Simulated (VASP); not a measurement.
# BrCl (Cmc2_1) in VASP: notebook

One crystal, BrCl, is run at these levels: PBEsol; tasks: single point.

Everything below comes from runs of VASP 6.6.1. Logs are shortened: lines on timing, memory, paths and dates and some standing lists are left out, and cuts for length are marked.

### 1 The structure

The structure is orthorhombic, space group Cmc2_1 (No. 36). Conventional cell: a = 8.051 Å, b = 5.030 Å, c = 7.821 Å, α = 90.00°, β = 90.00°, γ = 90.00°. Around Br (site symmetry m) lie 2 Cl at 2.38 to 2.45 Å. Cl (site symmetry m) has 2 Br at 2.38 to 2.45 Å as nearest neighbours.

The cell comes from a database or a generator and needn't be the stable form of this composition.

### 2 Single point, PBEsol

INCAR

```
SYSTEM = BrCl
ALGO = Fast
EDIFF = 1E-7
ENCUT = 520
GGA = PS
ISIF = 2
ISMEAR = 0
LASPH = .TRUE.
LCHARG = .FALSE.
LREAL = .FALSE.
LWAVE = .FALSE.
NBANDS = 22
NELM = 100
PREC = Accurate
SIGMA = 0.05
```

KPOINTS

```
k-points
0
G
  8 8 4
  0 0 0
```

POSCAR

```
BrCl
1.0
    4.0255360000     -2.5150690000      0.0000000000
    4.0255360000      2.5150690000      0.0000000000
    0.0000000000      0.0000000000      7.8211230000
Br Cl
2 2
Direct
    0.9938570000      0.0061430000      0.3734760000
    0.0061430000      0.9938570000      0.8734760000
    0.2825060000      0.7174940000      0.6265240000
    0.7174940000      0.2825060000      0.1265240000
```

Potentials or basis: VASP PAW PBE potentials, release 64 (Br, Cl).

Launch:

```
$ cat potpaw_PBE.64/Br/POTCAR potpaw_PBE.64/Cl/POTCAR > POTCAR
$ mpirun -np 1 vasp_std > vasp.out
```

OUTCAR:

```text
SYSTEM = BrCl
   EDIFF = 1E-7
   ENCUT = 520
   GGA = PS
   ISIF = 2
   ISMEAR = 0
   LASPH = .TRUE.
   LREAL = .FALSE.
   NELM = 100
   PREC = Accurate

 ion  position               nearest neighbor table
   1  0.994  0.006  0.373-   4 2.38   3 2.45
   2  0.006  0.994  0.873-   3 2.38   4 2.45
   3  0.283  0.717  0.627-   2 2.38   1 2.45
   4  0.717  0.283  0.127-   1 2.38   2 2.45

  LATTYP: Found a base centered orthorhombic cell.
 ALAT       =     5.0301380000
 B/A-ratio  =     1.6005668234
 C/A-ratio  =     1.5548525706

  Lattice vectors:

 A1 = (  -4.0255360000,  -2.5150690000,   0.0000000000)
 A2 = (   4.0255360000,  -2.5150690000,   0.0000000000)
 A3 = (   0.0000000000,   0.0000000000,   7.8211230000)

Analysis of symmetry for initial positions (statically):
=====================================================================
 Subroutine PRICEL returns:
 Original cell was already a primitive cell.

 Routine SETGRP: Setting up the symmetry group for a
 base centered orthorhombic supercell.

 Subroutine GETGRP returns: Found  4 space group operations
 (whereof  2 operations were pure point group operations)
 out of a pool of  8 trial point group operations.

The static configuration has the point symmetry C_1h.
 The point group associated with its full space group is C_2v.

Analysis of symmetry for dynamics (positions and initial velocities):
=====================================================================
 Subroutine PRICEL returns:
 Original cell was already a primitive cell.

 Routine SETGRP: Setting up the symmetry group for a
 base centered orthorhombic supercell.

 Subroutine GETGRP returns: Found  4 space group operations
 (whereof  2 operations were pure point group operations)
 out of a pool of  8 trial point group operations.

The dynamic configuration has the point symmetry C_1h.
 The point group associated with its full space group is C_2v.

 Subroutine INISYM returns: Found  4 space group operations
 (whereof  2 operations are pure point group operations),
 and found     1 'primitive' translations

----------------------------------------------------------------------------------------

                                     Primitive cell

  volume of cell :     158.3699

  direct lattice vectors                    reciprocal lattice vectors
     4.025536000 -2.515069000  0.000000000     0.124207062 -0.198801703  0.000000000
     4.025536000  2.515069000  0.000000000     0.124207062  0.198801703  0.000000000
     0.000000000  0.000000000  7.821123000     0.000000000  0.000000000  0.127858877

  length of vectors
     4.746631665  4.746631665  7.821123000     0.234413121  0.234413121  0.127858877

  position of ions in fractional coordinates (direct lattice)
     0.993857000  0.006143000  0.373476000
     0.006143000  0.993857000  0.873476000
     0.282506000  0.717494000  0.626524000
     0.717494000  0.282506000  0.126524000

  ion indices of the primitive-cell ions
   primitive index   ion index
                 1           1
                 2           2
                 3           3
                 4           4

----------------------------------------------------------------------------------------

 KPOINTS: k-points

Automatic generation of k-mesh.
 Grid dimensions read from file:
 generate k-points for:    8    8    4

 Generating k-lattice:

  Cartesian coordinates                     Fractional coordinates (reciprocal lattice)
     0.015525883 -0.024850213  0.000000000     0.125000000  0.000000000  0.000000000
     0.015525883  0.024850213  0.000000000     0.000000000  0.125000000  0.000000000
     0.000000000  0.000000000  0.031964719     0.000000000  0.000000000  0.250000000

  Length of vectors
     0.029301640  0.029301640  0.031964719

  Shift w.r.t. Gamma in fractional coordinates (k-lattice)
     0.000000000  0.000000000  0.000000000

 Subroutine IBZKPT returns following result:
 ===========================================

 Found     63 irreducible k-points:

 Following reciprocal coordinates:
            Coordinates               Weight
  0.000000  0.000000  0.000000      1.000000
  0.125000  0.000000  0.000000      4.000000
  0.250000  0.000000  0.000000      4.000000
  0.375000  0.000000  0.000000      4.000000
  0.500000  0.000000  0.000000      2.000000
  0.125000  0.125000  0.000000      2.000000
[... 16 lines left out ...]
  0.125000  0.000000  0.250000      8.000000
  0.250000  0.000000  0.250000      8.000000
 [... further k-points ...]
   k-points           NKPTS =     63   k-points in BZ     NKDIM =     63   number of bands    NBANDS=     22
   number of dos      NEDOS =    301   number of ions     NIONS =      4
   total plane-waves  NPLWV =  77760
   dimension x,y,z NGX =    36 NGY =   36 NGZ =   60
   dimension x,y,z NGXF=    72 NGYF=   72 NGZF=  120
   ions per type =               2   2
   NGX,Y,Z   is equivalent  to a cutoff of  12.61, 12.61, 12.75 a.u.
   NGXF,Y,Z  is equivalent  to a cutoff of  25.22, 25.22, 25.51 a.u.
 SYSTEM =  BrCl
   PREC   = accura    normal or accurate (medium, high low for compatibility)
   ISTART =      0    job   : 0-new  1-cont  2-samecut
   ICHARG =      2    charge: 1-file 2-atom 10-const
   ISPIN  =      1    spin polarized calculation?
   LNONCOLLINEAR =      F non collinear calculations
   LSORBIT =      F    spin-orbit coupling
   LASPH  =      T    aspherical Exc in radial PAW
   ENCUT  =  520.0 eV  38.22 Ry    6.18 a.u.   8.83  8.83 14.54*2*pi/ulx,y,z
   NELM   =    100;   NELMIN=  2; NELMDL= -5     # of ELM steps
   EDIFF  = 0.1E-06   stopping-criterion for ELM
   LREAL  =      F    real-space projection
   EDIFFG = 0.1E-05   stopping-criterion for IOM
   NSW    =      0    number of steps for IOM
   IBRION =     -1    ionic relax: 0-MD 1-quasi-New 2-CG
   NFREE  =      0    steps in history (QN), initial steepest desc. (CG)
   ISIF   =      2    stress and relaxation
   ISYM   =      2    0-nonsym 1-usesym 2-fastsym
   POTIM  = 0.5000    time-step for ionic-motion
   TEBEG  =    0.0;   TEEND  =   0.0 temperature during run
   PSTRESS=    0.0 pullay stress
   NELECT =      28.0000    total number of electrons
   NUPDOWN=      -1.0000    fix difference up-down
   EMIN   =  10.00;   EMAX   =-10.00  energy-range for DOS
   EFERMI =   0.00;   METHOD = LEGACY
   ISMEAR =     0;   SIGMA  =   0.05  broadening in eV -4-tet -1-fermi 0-gaus
   EFERMI_NEDOS =   21; number of points for ismear=-14 and -15
   IALGO  =     68    algorithm
   IMIX   =      4    mixing-type and parameters
     AMIX     =   0.40;   BMIX     =  1.00
     AMIX_MAG =   1.60;   BMIX_MAG =  1.00
  volume/ion in A,a.u.               =      39.59       267.18
  Fermi-wavevector in a.u.,A,eV,Ry     =   0.918833  1.736343 11.486775  0.844254
  Thomas-Fermi vector in A             =   2.043959
   LORBIT       =      0    0 simple, 1 ext, 2 COOP (PROOUT), +10 PAW based schemes
   GGA     = PS    functional components
   LHFCALC =     F    Hartree Fock is set to
   AEXX    =    0.0000 exact exchange contribution
   IVDW    =     0    specifies the selected vdW correction
   LEPSILON=     F    determine dielectric tensor
   LRPA    =     F    only Hartree local field effects (RPA)
 non-spin polarized calculation
 RMM-DIIS sequential band-by-band and
 Gauss-broadening in eV      SIGMA  =   0.05
  energy-cutoff  :      520.00
  volume of cell :      158.37
 maximum number of plane-waves:      4301
   NGX = 17   NGY = 17   NGZ = 29

 number of electron      28.0000001 magnetization

 Free energy of the ion-electron system (eV)
  ---------------------------------------------------
  ext. energy  EPLUGINS =         0.00000000
  ---------------------------------------------------
  free energy    TOTEN  =        -7.88794945 eV

  energy without entropy =       -7.88794945  energy(sigma->0) =       -7.88794945

 E-fermi :  -1.5362     XC(G=0):  -6.7910

 val. band max:       -1.7355279381   @ k =   0.5000   0.5000   0.0000
 cond. band min:       0.0378551577   @ k =   0.0000   0.0000   0.2500
 fundamental gap:      1.7733830959
 Fermi energy:        -1.5361684209

 k-point     1 :       0.0000    0.0000    0.0000
  band No.  band energies     occupation
      1     -17.6566      2.00000
      2     -16.5204      2.00000
      3     -15.8566      2.00000
      4     -14.0060      2.00000
      5      -7.3869      2.00000
      6      -5.9742      2.00000
[... 14 lines left out ...]
     21       7.6283      0.00000
     22       7.8126      0.00000

 k-point     2 :       0.1250    0.0000    0.0000
  band No.  band energies     occupation
      1     -17.6465      2.00000
      2     -16.5208      2.00000
      3     -15.8520      2.00000
      4     -14.0173      2.00000
      5      -7.4064      2.00000
      6      -6.0147      2.00000
[... 14 lines left out ...]
     21       7.4444      0.00000
     22       7.5184      0.00000

 k-point     3 :       0.2500    0.0000    0.0000
  band No.  band energies     occupation
      1     -17.6215      2.00000
      2     -16.5222      2.00000
      3     -15.8408      2.00000
      4     -14.0446      2.00000
      5      -7.4539      2.00000
      6      -6.1161      2.00000
[... 14 lines left out ...]
     21       7.2066      0.00000
     22       7.6220      0.00000

 k-point     4 :       0.3750    0.0000    0.0000
  band No.  band energies     occupation
      1     -17.5957      2.00000
      2     -16.5243      2.00000
      3     -15.8296      2.00000
      4     -14.0718      2.00000
      5      -7.5020      2.00000
      6      -6.2199      2.00000
[... 14 lines left out ...]
     21       7.6202      0.00000
     22       7.7063      0.00000

 k-point     5 :       0.5000    0.0000    0.0000
  band No.  band energies     occupation
      1     -17.5848      2.00000
      2     -16.5254      2.00000
      3     -15.8250      2.00000
      4     -14.0831      2.00000
      5      -7.5221      2.00000
      6      -6.2630      2.00000
[... 417 lines left out ...]
 k-point    22 :       0.0000    0.0000    0.2500
  band No.  band energies     occupation
      1     -17.5630      2.00000
      2     -16.8685      2.00000
      3     -15.4176      2.00000
      4     -14.2210      2.00000
      5      -7.1743      2.00000
      6      -6.1724      2.00000
[... 14 lines left out ...]
     21       7.5457      0.00000
     22       7.7606      0.00000

 k-point    23 :       0.1250    0.0000    0.2500
  band No.  band energies     occupation
      1     -17.5534      2.00000
      2     -16.8642      2.00000
      3     -15.4185      2.00000
      4     -14.2309      2.00000
      5      -7.1887      2.00000
      6      -6.1897      2.00000
[... 14 lines left out ...]
     21       7.3425      0.00000
     22       7.8373      0.00000

 k-point    24 :       0.2500    0.0000    0.2500
  band No.  band energies     occupation
      1     -17.5299      2.00000
      2     -16.8540      2.00000
      3     -15.4208      2.00000
      4     -14.2551      2.00000
      5      -7.2222      2.00000
      6      -6.2353      2.00000
[... 14 lines left out ...]
     21       7.3524      0.00000
     22       7.7160      0.00000

 [... further k-points ...]
[... 5 lines left out ...]
  --------------------------------------------------------------------------------------
  -------------------------------------------------------------------------------------
  Total       -0.1893721     -1.0416260     -1.8943538      0.0000000      0.0000000      0.0000000
  in kB       -1.9158166    -10.5377935    -19.1645636      0.0000000      0.0000000      0.0000000
  external PRESSURE =     -10.5393912 kB  Pullay stress =       0.0000000 kB

 VOLUME and BASIS-vectors are now :
 -----------------------------------------------------------------------------
  energy-cutoff  :      520.00
  volume of cell :      158.37
      direct lattice vectors                 reciprocal lattice vectors
     4.025536000 -2.515069000  0.000000000     0.124207062 -0.198801703  0.000000000
     4.025536000  2.515069000  0.000000000     0.124207062  0.198801703  0.000000000
     0.000000000  0.000000000  7.821123000     0.000000000  0.000000000  0.127858877

 POSITION                                       TOTAL-FORCE (eV/Angst)
 -----------------------------------------------------------------------------------
      4.02554     -2.48417      2.92100         0.000000     -0.024282      0.012522
      4.02554      2.48417      6.83156         0.000000      0.024282      0.012522
      4.02554      1.09402      4.90012         0.000000      0.298584     -0.012522
      4.02554     -1.09402      0.98956         0.000000     -0.298584     -0.012522
 -----------------------------------------------------------------------------------
    total drift:                               -0.000000     -0.000000      0.000483

  FREE ENERGIE OF THE ION-ELECTRON SYSTEM (eV)
  ---------------------------------------------------
  free  energy   TOTEN  =        -7.8879494489 eV

  energy  without entropy=       -7.8879494489  energy(sigma->0) =       -7.88794945
```

It took 2.3 min on 1 thread of Intel Xeon Platinum 8488C (Sapphire Rapids), shared host; peak memory 0.37 GiB.

What came out:

| Quantity | Value |
| --- | --- |
| Free energy | -7.8879 eV |
| Pressure | -1.1 GPa |
| Largest force | 0.299 eV/Å |
| Band gap on the k mesh | 1.77 eV, indirect (least direct gap 1.85 eV) |

Forces on the atoms (eV/Å):
```
Br   0.000 -0.024  0.013
Br   0.000  0.024  0.013
Cl   0.000  0.299 -0.013
Cl   0.000 -0.299 -0.013
```

Stress tensor (GPa, compression positive):
```
-0.19  0.00  0.00
 0.00 -1.05  0.00
 0.00  0.00 -1.92
```

Levels at points of the mesh, in eV from the valence-band top:
```
           k point  band 12  band 13  band 14  band 15  band 16  band 17
(0.00, 0.00, 0.00)    -1.00    -0.93    -0.13     1.81     2.77     5.42
(0.50, 0.00, 0.00)    -1.29    -1.03    -0.18     1.96     2.86     6.86
(0.50, 0.50, 0.00)    -1.48    -0.97     0.00     1.85     2.73     7.40
(0.00, 0.00, 0.50)    -0.92    -0.48    -0.48     1.96     1.96     6.26
(0.50, 0.00, 0.50)    -0.61    -0.44    -0.44     2.25     2.25     7.46
(0.50, 0.50, 0.50)    -0.92    -0.57    -0.57     1.97     1.97     8.57
```

Caveat: the PAW data sets were made with another functional, which shifts forces and pressure a little.

### 3 Single point, PBEsol

INCAR

```
PREC = Accurate ; ENCUT = 520
EDIFF = 1E-7 ; ISMEAR = 0
SIGMA = 0.05 ; LREAL = False
LASPH = True ; NELM = 100
ALGO = Fast ; ISIF = 2
LWAVE = False ; LCHARG = False
GGA = PS ; NBANDS = 22
```

KPOINTS

```
regular mesh
0
Gamma
  6 6 4
```

POSCAR is that of step 2.

Potentials or basis: VASP PAW PBE potentials, release 64 (Br, Cl).

Launch:

```
$ cat potpaw_PBE.64/Br/POTCAR potpaw_PBE.64/Cl/POTCAR > POTCAR
$ mpirun -np 1 vasp_std > vasp.out
```

Wall time 88 s (1 thread of Intel Xeon Platinum 8488C (Sapphire Rapids), shared host); peak memory 0.31 GiB.

It converged, with:

- Free energy: -7.8879 eV
- Pressure: -1.1 GPa
- Largest force: 0.299 eV/Å
- Band gap on the k mesh: 1.77 eV, indirect (least direct gap 1.85 eV)

Forces on the atoms (eV/Å):
```
Br   0.000 -0.024  0.013
Br   0.000  0.024  0.013
Cl   0.000  0.299 -0.013
Cl   0.000 -0.299 -0.013
```

Stress tensor (GPa, compression positive):
```
-0.19  0.00  0.00
 0.00 -1.05  0.00
 0.00  0.00 -1.92
```

Levels at points of the mesh, in eV from the valence-band top:
```tsv
k point	band 11	band 12	band 13	band 14	band 15	band 16	band 17	band 18
(0.00, 0.00, 0.00)	-1.55	-1.00	-0.93	-0.13	1.81	2.77	5.42	6.93
(0.50, 0.00, 0.00)	-1.46	-1.29	-1.03	-0.18	1.96	2.86	6.86	7.88
(0.50, 0.50, 0.00)	-1.61	-1.48	-0.97	0.00	1.85	2.73	7.40	8.16
(0.00, 0.00, 0.50)	-0.92	-0.92	-0.48	-0.48	1.96	1.96	6.26	6.26
(0.50, 0.00, 0.50)	-0.61	-0.61	-0.44	-0.44	2.25	2.25	7.46	7.46
(0.50, 0.50, 0.50)	-0.92	-0.92	-0.57	-0.57	1.97	1.97	8.57	8.57
```

Caveat: the PAW data sets were made with another functional, which shifts forces and pressure a little.
